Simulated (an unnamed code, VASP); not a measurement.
**One calculation of TiOs, two programs**

The input INCAR:

```
SYSTEM = TiOs
PREC = Accurate
ENCUT = 520
EDIFF = 1E-6
ISMEAR = -1
SIGMA = 0.05
LREAL = .False.
LASPH = .True.
NELM = 60
ALGO = Normal
ISIF = 2
LWAVE = .False.
LCHARG = .False.
GGA = PE
```

File KPOINTS:

```
Automatic mesh
0
Gamma
  9 9 9
  0 0 0
```

POSCAR

```
TiOs
1.0
    3.0800000000     -0.0154000000      0.0000000000
   -0.0154000000      3.0800000000      0.0000000000
    0.0000000000      0.0000000000      3.0800000000
Os Ti
1 1
Direct
    0.0000000000      0.0000000000      0.0000000000
    0.5000000000      0.5000000000      0.5000000000
```

Contents of input.yaml:

```yaml
crystal:
  lattice:
    - [3.08, -0.0154, 0.0]
    - [-0.0154, 3.08, 0.0]
    - [0.0, 0.0, 3.08]
  atoms:
    - { symbol: Os, position: [0.0, 0.0, 0.0] }
    - { symbol: Ti, position: [0.5, 0.5, 0.5] }
hamiltonian:
  xc: pbe
  pseudopotentials: { kind: paw }
kpoints:
  mp_grid: { grid: [9, 9, 9] }
scf:
  occupations: { method: fermi_dirac, width: 0.05 }
output:
  forces: true
  stress: true
  eigenvalues: true
```

Change from the starting cell: strain = -0.01.

Alike in both runs: task single point; functional PBE; k mesh 9 × 9 × 9; occupations fermi-dirac, width 0.05 eV; no spin polarisation.

```csv
,VASP,unnamed code
version,VASP 6.6.1,unnamed code
potentials or method,"VASP PAW PBE potentials, release 64 (Os, Ti_sv)",unnamed-code PAW
plane-wave cutoff (eV),520,420
valence electrons in the cell,20,28
```

The unnamed code gave:

```
gap on the k mesh at the Fermi level (eV)       : none
pressure (GPa)                                  : 3.7
largest component of the traceless stress (GPa) : 1.11
```

Which values does VASP return?

gap on the k mesh at the Fermi level (eV): none; pressure (GPa): 3.5; largest component of the traceless stress (GPa): 1.11.

A gap of «none» marks a metal or a gap that the smearing closes. With one functional, cell and mesh, what is left measures potentials, basis and numerics. The two sets of potentials don't hold the same shells in valence.

Spin-orbit coupling is left out, which matters for the levels of Os.

Cost of the runs:

|  | VASP | unnamed code |
| --- | --- | --- |
| wall time | not given | 1.2 s |
| run on | 1 core | 2 threads |
| processor | Intel Xeon 6975P-C (Granite Rapids) | Intel Xeon Platinum 8488C (Sapphire Rapids) |
| launch command | `mpirun -np 1 vasp_std > vasp.out` | `dft run input.yaml --threads 2 --pin off --max-ram 5632MiB --backend cpu --events-out ev --progress --plain --runs-dir out` |

Each run was timed once on a shared host, so it is rough. A run may also have computed things that aren't shown. The unnamed code was a development build.
